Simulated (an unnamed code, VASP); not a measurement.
**SmS in two plane-wave programs**

Wanted: the spread between two codes on one cell, functional and k mesh. The cell is taken from a series of VASP runs on this material, whose earlier steps may have relaxed, scaled or displaced it; both programs get it as it stands.

Calculated with the unnamed code; plane waves, with VASP 6.6.1 beside it; single point at PBE, DFT+U.

In doubt: a part-filled 4f shell, where there is one, can sit in one of many states, so energies may not be the lowest and differences between runs may mislead; derivatives with an open 4f shell can jump between states, which bears on forces and vibrations.

### Step 1. The structure

Symmetry: Fm-3m, No. 225, cubic system. The conventional cell has a = 5.880 Å, b = 5.880 Å, c = 5.880 Å, α = 90.00°, β = 90.00°, γ = 90.00°. Nearest to Sm lie 6 S at 2.94 Å. Nearest to S lie 6 Sm at 2.94 Å. Farther neighbours and most contacts between anions are not listed.

Coordinates:

```xyz
4
Lattice="0.0000 2.9400 2.9400 5.8800 0.0000 5.8800 5.8800 2.9400 2.9400" Properties=species:S:1:pos:R:3 pbc="T T T"
Sm    2.9400    2.9400    2.9400
Sm    5.8800    2.9400    5.8800
S     0.0000    0.0000    0.0000
S     2.9400    0.0000    2.9400
```

### Step 2. VASP: single point, PBE, DFT+U

A single point gives forces, pressure and levels at one fixed geometry, so differences don't come from the geometry; what else differs is listed under the comparison.

Lines of VASP's logs that name or quote its potential files are left out.

The input, INCAR:

```
SYSTEM = SmS
PREC = Accurate
ENCUT = 410
EDIFF = 1E-06
NELM = 150
ISMEAR = -1
SIGMA = 0.1
LREAL = .FALSE.
ALGO = Normal
GGA = PE
NBANDS = 33
ISPIN = 2
MAGMOM = 5 -5 0 0
LDAU = .TRUE.
LDAUTYPE = 2
LDAUL = 3 -1
LDAUU = 6 0
LDAUJ = 0 0
LDAUPRINT = 1
LASPH = .TRUE.
LMAXMIX = 6
AMIX = 0.2
BMIX = 1E-04
AMIX_MAG = 0.8
BMIX_MAG = 1E-04
LORBIT = 11
LWAVE = .FALSE.
LCHARG = .FALSE.
KPAR = 4
```

The input, POSCAR:

```
SmS
1.0
    0.0000000000      2.9400000000      2.9400000000
    5.8800000000      0.0000000000      5.8800000000
    5.8800000000      2.9400000000      2.9400000000
Sm S
2 2
Direct
    0.5000000000      0.0000000000      0.5000000000
    0.5000000000      0.5000000000      0.5000000000
    0.0000000000      0.0000000000      0.0000000000
    0.0000000000      0.5000000000      0.0000000000
```

The input, KPOINTS:

```
Automatic mesh
0
Gamma
8 4 8
0 0 0
```

PAW data sets: Sm and S (PBE family, release 64).

Command:

```bash
> mpirun -np 4 vasp_std
```

Numbers of over 12 decimals in the logs are rounded to 6 here.

Output:

```text
[banner, memory and clock lines left out]
running    4 mpi-ranks, on    1 nodes
 distrk:  each k-point on    1 cores,    4 groups
 distr:  one band on    1 cores,    1 groups

 POSCAR found type information on POSCAR SmS
 POSCAR found :  2 types and       4 ions
 LDA part: xc-table for (Slater+PW92), standard interpolation
 POSCAR, INCAR and KPOINTS ok, starting setup
 FFT: planning ... GRIDC
 FFT: planning ... GRID_SOFT
 FFT: planning ... GRID
 WAVECAR not read
 entering main loop
       N       E                     dE             d eps       ncg     rms          rms(c)
DAV:   1     0.368379404314E+03    0.36838E+03   -0.13439E+04  6876   0.394E+03
DAV:   2     0.726139410074E+02   -0.29577E+03   -0.25977E+03  7024   0.414E+02
DAV:   3    -0.649049058527E+01   -0.79104E+02   -0.76685E+02  8161   0.218E+02
DAV:   4    -0.169379677232E+02   -0.10447E+02   -0.10336E+02  9662   0.730E+01
DAV:   5    -0.183288099133E+02   -0.13908E+01   -0.13837E+01  9987   0.251E+01    0.443E+01
DAV:   6    -0.293238820452E+02   -0.10995E+02   -0.10990E+01  9609   0.421E+01    0.297E+01
DAV:   7    -0.295252649455E+02   -0.20138E+00   -0.37377E+00  9338   0.406E+01    0.215E+01
DAV:   8    -0.303126482054E+02   -0.78738E+00   -0.17187E+00 10174   0.166E+01    0.165E+01
DAV:   9    -0.321614390608E+02   -0.18488E+01   -0.12622E+00  9986   0.211E+01    0.114E+01
DAV:  10    -0.322507410795E+02   -0.89302E-01   -0.57210E-01  9488   0.305E+01    0.744E+00
DAV:  11    -0.327203436505E+02   -0.46960E+00   -0.39885E-01  9730   0.990E+00    0.819E+00
DAV:  12    -0.329548582498E+02   -0.23451E+00   -0.77700E-02  9851   0.470E+00    0.707E+00
DAV:  13    -0.330606853617E+02   -0.10583E+00   -0.21813E-02  9898   0.330E+00    0.531E+00
DAV:  14    -0.331502142191E+02   -0.89529E-01   -0.23550E-02  9640   0.323E+00    0.241E+00
[...]
DAV:  18    -0.331865352510E+02   -0.11231E-03   -0.43375E-04  9672   0.145E-01    0.117E+00
DAV:  19    -0.331865514834E+02   -0.16232E-04   -0.15912E-04  9912   0.196E-01    0.812E-01
DAV:  20    -0.331867738244E+02   -0.22234E-03   -0.89525E-05  9064   0.211E-01    0.619E-01
DAV:  21    -0.331869368466E+02   -0.16302E-03   -0.92051E-04  9126   0.802E-01    0.519E-01
DAV:  22    -0.331869710403E+02   -0.34194E-04   -0.19421E-04  9880   0.363E-01    0.599E-01
DAV:  23    -0.331869772977E+02   -0.62575E-05   -0.91505E-05 10008   0.169E-01    0.385E-01
DAV:  24    -0.331869826456E+02   -0.53479E-05   -0.20981E-05  8800   0.578E-02    0.234E-01
DAV:  25    -0.331869834580E+02   -0.81237E-06   -0.93863E-06  7462   0.546E-02
   1 F= -.33186983E+02 E0= -.33160042E+02  d E =-.538838E-01  mag=     0.0000
```

From OUTCAR (step 2):

```text
ion  position               nearest neighbor table
   1  0.500  0.000  0.500-   3 2.94   4 2.94   3 2.94   4 2.94   4 2.94   4 2.94
   2  0.500  0.500  0.500-   4 2.94   3 2.94   4 2.94   3 2.94   3 2.94   3 2.94
   3  0.000  0.000  0.000-   1 2.94   2 2.94   1 2.94   2 2.94   2 2.94   2 2.94
   4  0.000  0.500  0.000-   2 2.94   1 2.94   2 2.94   1 2.94   1 2.94   1 2.94

  LATTYP: Found a simple tetragonal cell.
 ALAT       =     4.1577878734
 C/A-ratio  =     1.4142135624

 Subroutine GETGRP returns: Found 16 space group operations
 (whereof 16 operations were pure point group operations)

The static configuration has the point symmetry D_4h.

 Found     39 irreducible k-points:

   k-points           NKPTS =     39   k-points in BZ     NKDIM =     39   number of bands    NBANDS=     33

   dimension x,y,z NGX =    28 NGY =   56 NGZ =   48
   dimension x,y,z NGXF=    56 NGYF=  112 NGZF=   96

   ENCUT  =  410.0 eV  30.13 Ry    5.49 a.u.   6.86 13.73 11.89*2*pi/ulx,y,z

   NELECT =      44.0000    total number of electrons

 k-points in reciprocal lattice and weights: Automatic mesh
   0.00000000  0.00000000  0.00000000       0.004
   0.12500000  0.00000000  0.00000000       0.031
   0.25000000  0.00000000  0.00000000       0.031
   0.37500000  0.00000000  0.00000000       0.031
   0.50000000  0.00000000  0.00000000       0.008
   0.00000000  0.25000000  0.00000000       0.016
   0.12500000  0.25000000  0.00000000       0.062
   0.25000000  0.25000000  0.00000000       0.031
   0.37500000  0.25000000  0.00000000       0.062
[...]
0.50000000  0.00000000  0.50000000       0.004
   0.00000000  0.50000000  0.50000000       0.004

atom =   1  type =  1  l = 3

 onsite density matrix

spin component  1

  0.9715 -0.0000 -0.0141 -0.0000 -0.0000 -0.0000  0.0000
 -0.0000  0.9685 -0.0000  0.0000 -0.0000  0.0000  0.0000
 -0.0141 -0.0000  0.9328 -0.0000  0.0000  0.0000 -0.0000
 -0.0000  0.0000 -0.0000  0.9434  0.0000 -0.0222 -0.0000
 -0.0000 -0.0000  0.0000  0.0000  0.6080 -0.0000  0.4676
 -0.0000  0.0000  0.0000 -0.0222 -0.0000  0.9609 -0.0000
  0.0000  0.0000 -0.0000 -0.0000  0.4676 -0.0000  0.3666

spin component  2

  0.0024 -0.0000  0.0011  0.0000  0.0000 -0.0000  0.0000
 -0.0000  0.0000  0.0000 -0.0000 -0.0000 -0.0000  0.0000
  0.0011  0.0000  0.0017 -0.0000 -0.0000  0.0000  0.0000
  0.0000 -0.0000 -0.0000  0.0032  0.0000 -0.0001  0.0000
  0.0000 -0.0000 -0.0000  0.0000  0.0016 -0.0000 -0.0011
 -0.0000 -0.0000  0.0000 -0.0001 -0.0000  0.0008 -0.0000
  0.0000  0.0000  0.0000  0.0000 -0.0011 -0.0000  0.0022

 occupancies and eigenvectors

  o =  0.0000  v =  0.0000  0.0000  0.0000  0.0000  0.0000  0.0000  0.0000  0.0000  1.0000 -0.0000  0.0000  0.0000 -0.0000 -0.0000      0.0000  0.0000  0.0000  0.0000  0.0000  0.0000  0.0000  0.0000  0.0000  0.0000  0.0000  0.0000  0.0000  0.0000
  o =  0.0008  v =  0.0000  0.0000  0.0000  0.0000  0.0000  0.0000  0.0000 -0.0000  0.0000  0.0000  0.0000  0.7906  0.0000  0.6124      0.0000  0.0000  0.0000  0.0000  0.0000  0.0000  0.0000  0.0000  0.0000  0.0000  0.0000  0.0000  0.0000  0.0000
  o =  0.0008  v =  0.0000  0.0000  0.0000  0.0000  0.0000  0.0000  0.0000 -0.5926  0.0000  0.8055 -0.0000 -0.0000 -0.0011 -0.0000      0.0000  0.0000  0.0000  0.0000  0.0000  0.0000  0.0000  0.0000  0.0000  0.0000  0.0000  0.0000  0.0000  0.0000
  o =  0.0008  v =  0.0000  0.0000  0.0000  0.0000  0.0000  0.0000  0.0000  0.0007 -0.0000 -0.0009 -0.0247  0.0000 -0.9997  0.0000      0.0000  0.0000  0.0000  0.0000  0.0000  0.0000  0.0000  0.0000  0.0000  0.0000  0.0000  0.0000  0.0000  0.0000
[...]
o =  0.0032  v =  0.0000 -0.0000  0.0000  0.9997  0.0000 -0.0247 -0.0000  0.0000  0.0000  0.0000  0.0000  0.0000  0.0000  0.0000      0.0000  0.0000  0.0000  0.0000  0.0000  0.0000  0.0000  0.0000  0.0000  0.0000  0.0000  0.0000  0.0000  0.0000
  o =  0.0044  v =  0.0000  0.0000  0.0000  0.0000  0.0000  0.0000  0.0000  0.0000  0.0000  0.0000 -0.0000  0.6124  0.0000 -0.7906      0.0000  0.0000  0.0000  0.0000  0.0000  0.0000  0.0000  0.0000  0.0000  0.0000  0.0000  0.0000  0.0000  0.0000
  o =  0.9282  v =  0.0000  0.0000  0.0000  0.0000  0.0000  0.0000  0.0000  0.3091  0.0000  0.9510 -0.0000  0.0000  0.0000 -0.0000      0.0000  0.0000  0.0000  0.0000  0.0000  0.0000  0.0000  0.0000  0.0000  0.0000  0.0000  0.0000  0.0000  0.0000
  o =  0.9282  v =  0.0000  0.0000  0.0000  0.0000  0.0000  0.0000  0.0000  0.0000 -0.0000  0.0000 -0.8267 -0.0000 -0.5626 -0.0000      0.0000  0.0000  0.0000  0.0000  0.0000  0.0000  0.0000  0.0000  0.0000  0.0000  0.0000  0.0000  0.0000  0.0000
  o =  0.9685  v =  0.0000  0.0000  0.0000  0.0000  0.0000  0.0000  0.0000  0.0000  1.0000 -0.0000  0.0000 -0.0000 -0.0000 -0.0000      0.0000  0.0000  0.0000  0.0000  0.0000  0.0000  0.0000  0.0000  0.0000  0.0000  0.0000  0.0000  0.0000  0.0000
  o =  0.9702  v =  0.0000  0.0000  0.0000  0.0000  0.0000  0.0000  0.0000  0.0000  0.0000  0.0000 -0.0000  0.7906 -0.0000  0.6124      0.0000  0.0000  0.0000  0.0000  0.0000  0.0000  0.0000  0.0000  0.0000  0.0000  0.0000  0.0000  0.0000  0.0000
  o =  0.9761  v =  0.0000  0.0000  0.0000  0.0000  0.0000  0.0000  0.0000  0.0000 -0.0000  0.0000  0.5626 -0.0000 -0.8267 -0.0000      0.0000  0.0000  0.0000  0.0000  0.0000  0.0000  0.0000  0.0000  0.0000  0.0000  0.0000  0.0000  0.0000  0.0000
  o =  0.9761  v =  0.0000  0.0000  0.0000  0.0000  0.0000  0.0000  0.0000 -0.9510  0.0000  0.3091 -0.0000  0.0000  0.0000 -0.0000      0.0000  0.0000  0.0000  0.0000  0.0000  0.0000  0.0000  0.0000  0.0000  0.0000  0.0000  0.0000  0.0000  0.0000

 average (electrostatic) potential at core
       1 -38.0005       2 -38.0005       3 -87.2879       4 -87.2879

 E-fermi :   4.4219

 spin component 1
 k-point     1 :       0.0000    0.0000    0.0000
  band No.  band energies     occupation
    ...
     19       3.2902      0.99999
     20       3.3275      0.99998
     21       4.0630      0.97313
     22       4.3521      0.66789
     23       4.3521      0.66777
     24       6.0334      0.00000
     25       6.0334      0.00000
     26       6.1344      0.00000
     27       6.2427      0.00000
     28       6.8930      0.00000
    ...

 k-point     2 :       0.1250    0.0000    0.0000
  band No.  band energies     occupation
    ...
     18       2.6933      1.00000
     19       3.2898      0.99999
     20       3.3206      0.99998
     21       4.0502      0.97629
     22       4.2511      0.84665
     23       4.7283      0.04461
     24       6.1100      0.00000
     25       6.3169      0.00000
     26       6.4815      0.00000
     27       6.8902      0.00000
    ...

 k-point     3 :       0.2500    0.0000    0.0000
  band No.  band energies     occupation
    ...
     18       2.5926      1.00000
     19       3.2995      0.99999
     20       3.3079      0.99999
     21       3.9727      0.98893
     22       4.1164      0.95502
     23       5.7838      0.00000
     24       6.3816      0.00000
     25       7.0692      0.00000
     26       7.2338      0.00000
     27       8.3101      0.00000
    ...

 k-point     4 :       0.3750    0.0000    0.0000
  band No.  band energies     occupation
    ...
     18       2.5443      1.00000
     19       3.2993      0.99999
     20       3.3133      0.99998
     21       3.9304      0.99272
     22       4.0433      0.97783
     23       6.9665      0.00000
     24       7.1655      0.00000
     25       8.0790      0.00000
     26       8.1457      0.00000
     27       8.4625      0.00000
    ...

 k-point     5 :       0.5000    0.0000    0.0000
  band No.  band energies     occupation
    ...
     18       2.5309      1.00000
     19       3.2967      0.99999
     20       3.3191      0.99998
     21       3.9183      0.99354
     22       4.0217      0.98205
     23       7.7423      0.00000
     24       7.8110      0.00000
     25       8.2058      0.00000
     26       8.4255      0.00000
     27       8.5756      0.00000
    ...

 k-point     6 :       0.0000    0.2500    0.0000
  band No.  band energies     occupation
    ...
     18       2.6500      1.00000
     19       3.3027      0.99999
     20       3.3050      0.99999
     21       3.9719      0.98902
     22       4.1186      0.95404
     23       5.6476      0.00000
     24       6.0948      0.00000
     25       6.4786      0.00000
     26       6.9536      0.00000
     27       7.4055      0.00000
    ...

  Total        1.9050784      1.7315562      1.7315562     -0.0000000     -0.0000000      0.0000000
  in kB       30.0276577     27.2926173     27.2926173     -0.0000000     -0.0000000      0.0000000
  external PRESSURE =      28.2042974 kB  Pullay stress =       0.0000000 kB

  energy-cutoff  :      410.00
  volume of cell :      101.65
      direct lattice vectors                 reciprocal lattice vectors
     0.000000000  2.940000000  2.940000000    -0.170068027  0.170068027  0.170068027
     5.880000000  0.000000000  5.880000000     0.000000000 -0.170068027  0.170068027
     5.880000000  2.940000000  2.940000000     0.170068027  0.170068027 -0.170068027

 POSITION                                       TOTAL-FORCE (eV/Angst)
 -----------------------------------------------------------------------------------
      2.94000      2.94000      2.94000        -0.000000      0.000000      0.000000
      5.88000      2.94000      5.88000         0.000000      0.000000      0.000000
      0.00000      0.00000      0.00000         0.000000     -0.000000     -0.000000
      2.94000      0.00000      2.94000        -0.000000     -0.000000     -0.000000
 -----------------------------------------------------------------------------------
    total drift:                                0.000000      0.000000      0.000000

  FREE ENERGIE OF THE ION-ELECTRON SYSTEM (eV)
  ---------------------------------------------------
  free  energy   TOTEN  =       -33.1869834580 eV

  energy  without entropy=      -33.1330997001  energy(sigma->0) =      -33.16004158

 total charge
# of ion       s       p       d       f       tot
--------------------------------------------------
    1        2.028   5.701   0.289   5.755  13.774
    2        2.028   5.701   0.289   5.755  13.774
    3        1.319   2.460   0.000   0.000   3.779
    4        1.319   2.460   0.000   0.000   3.779
--------------------------------------------------
tot          6.694  16.323   0.579  11.511  35.106

 magnetization (x)
# of ion       s       p       d       f       tot
--------------------------------------------------
    1       -0.021  -0.101   0.044   5.732   5.654
    2        0.021   0.101  -0.044  -5.732  -5.654
    3        0.003   0.028   0.000   0.000   0.031
    4       -0.003  -0.028   0.000   0.000  -0.031
--------------------------------------------------
tot          0.000   0.000   0.000   0.000   0.000

[... 1 further part left out ...]
```

DFT+U on an f shell has many metastable occupations, and no search among them was made.

(Continued in part 2 of 2.)

[Lines on the potential files, build, host, timing and source positions are cut from VASP's logs without a mark.]

[Logs are printed without paths, hosts, clocks, repeated set-up lines and the standing remarks that a program may print on its own settings, such as how far it seeks lower states.]

[Hosts, paths, dates, database ids (printed as entryN), source tags and the programs' standing remarks are cut or masked in the printed files.]
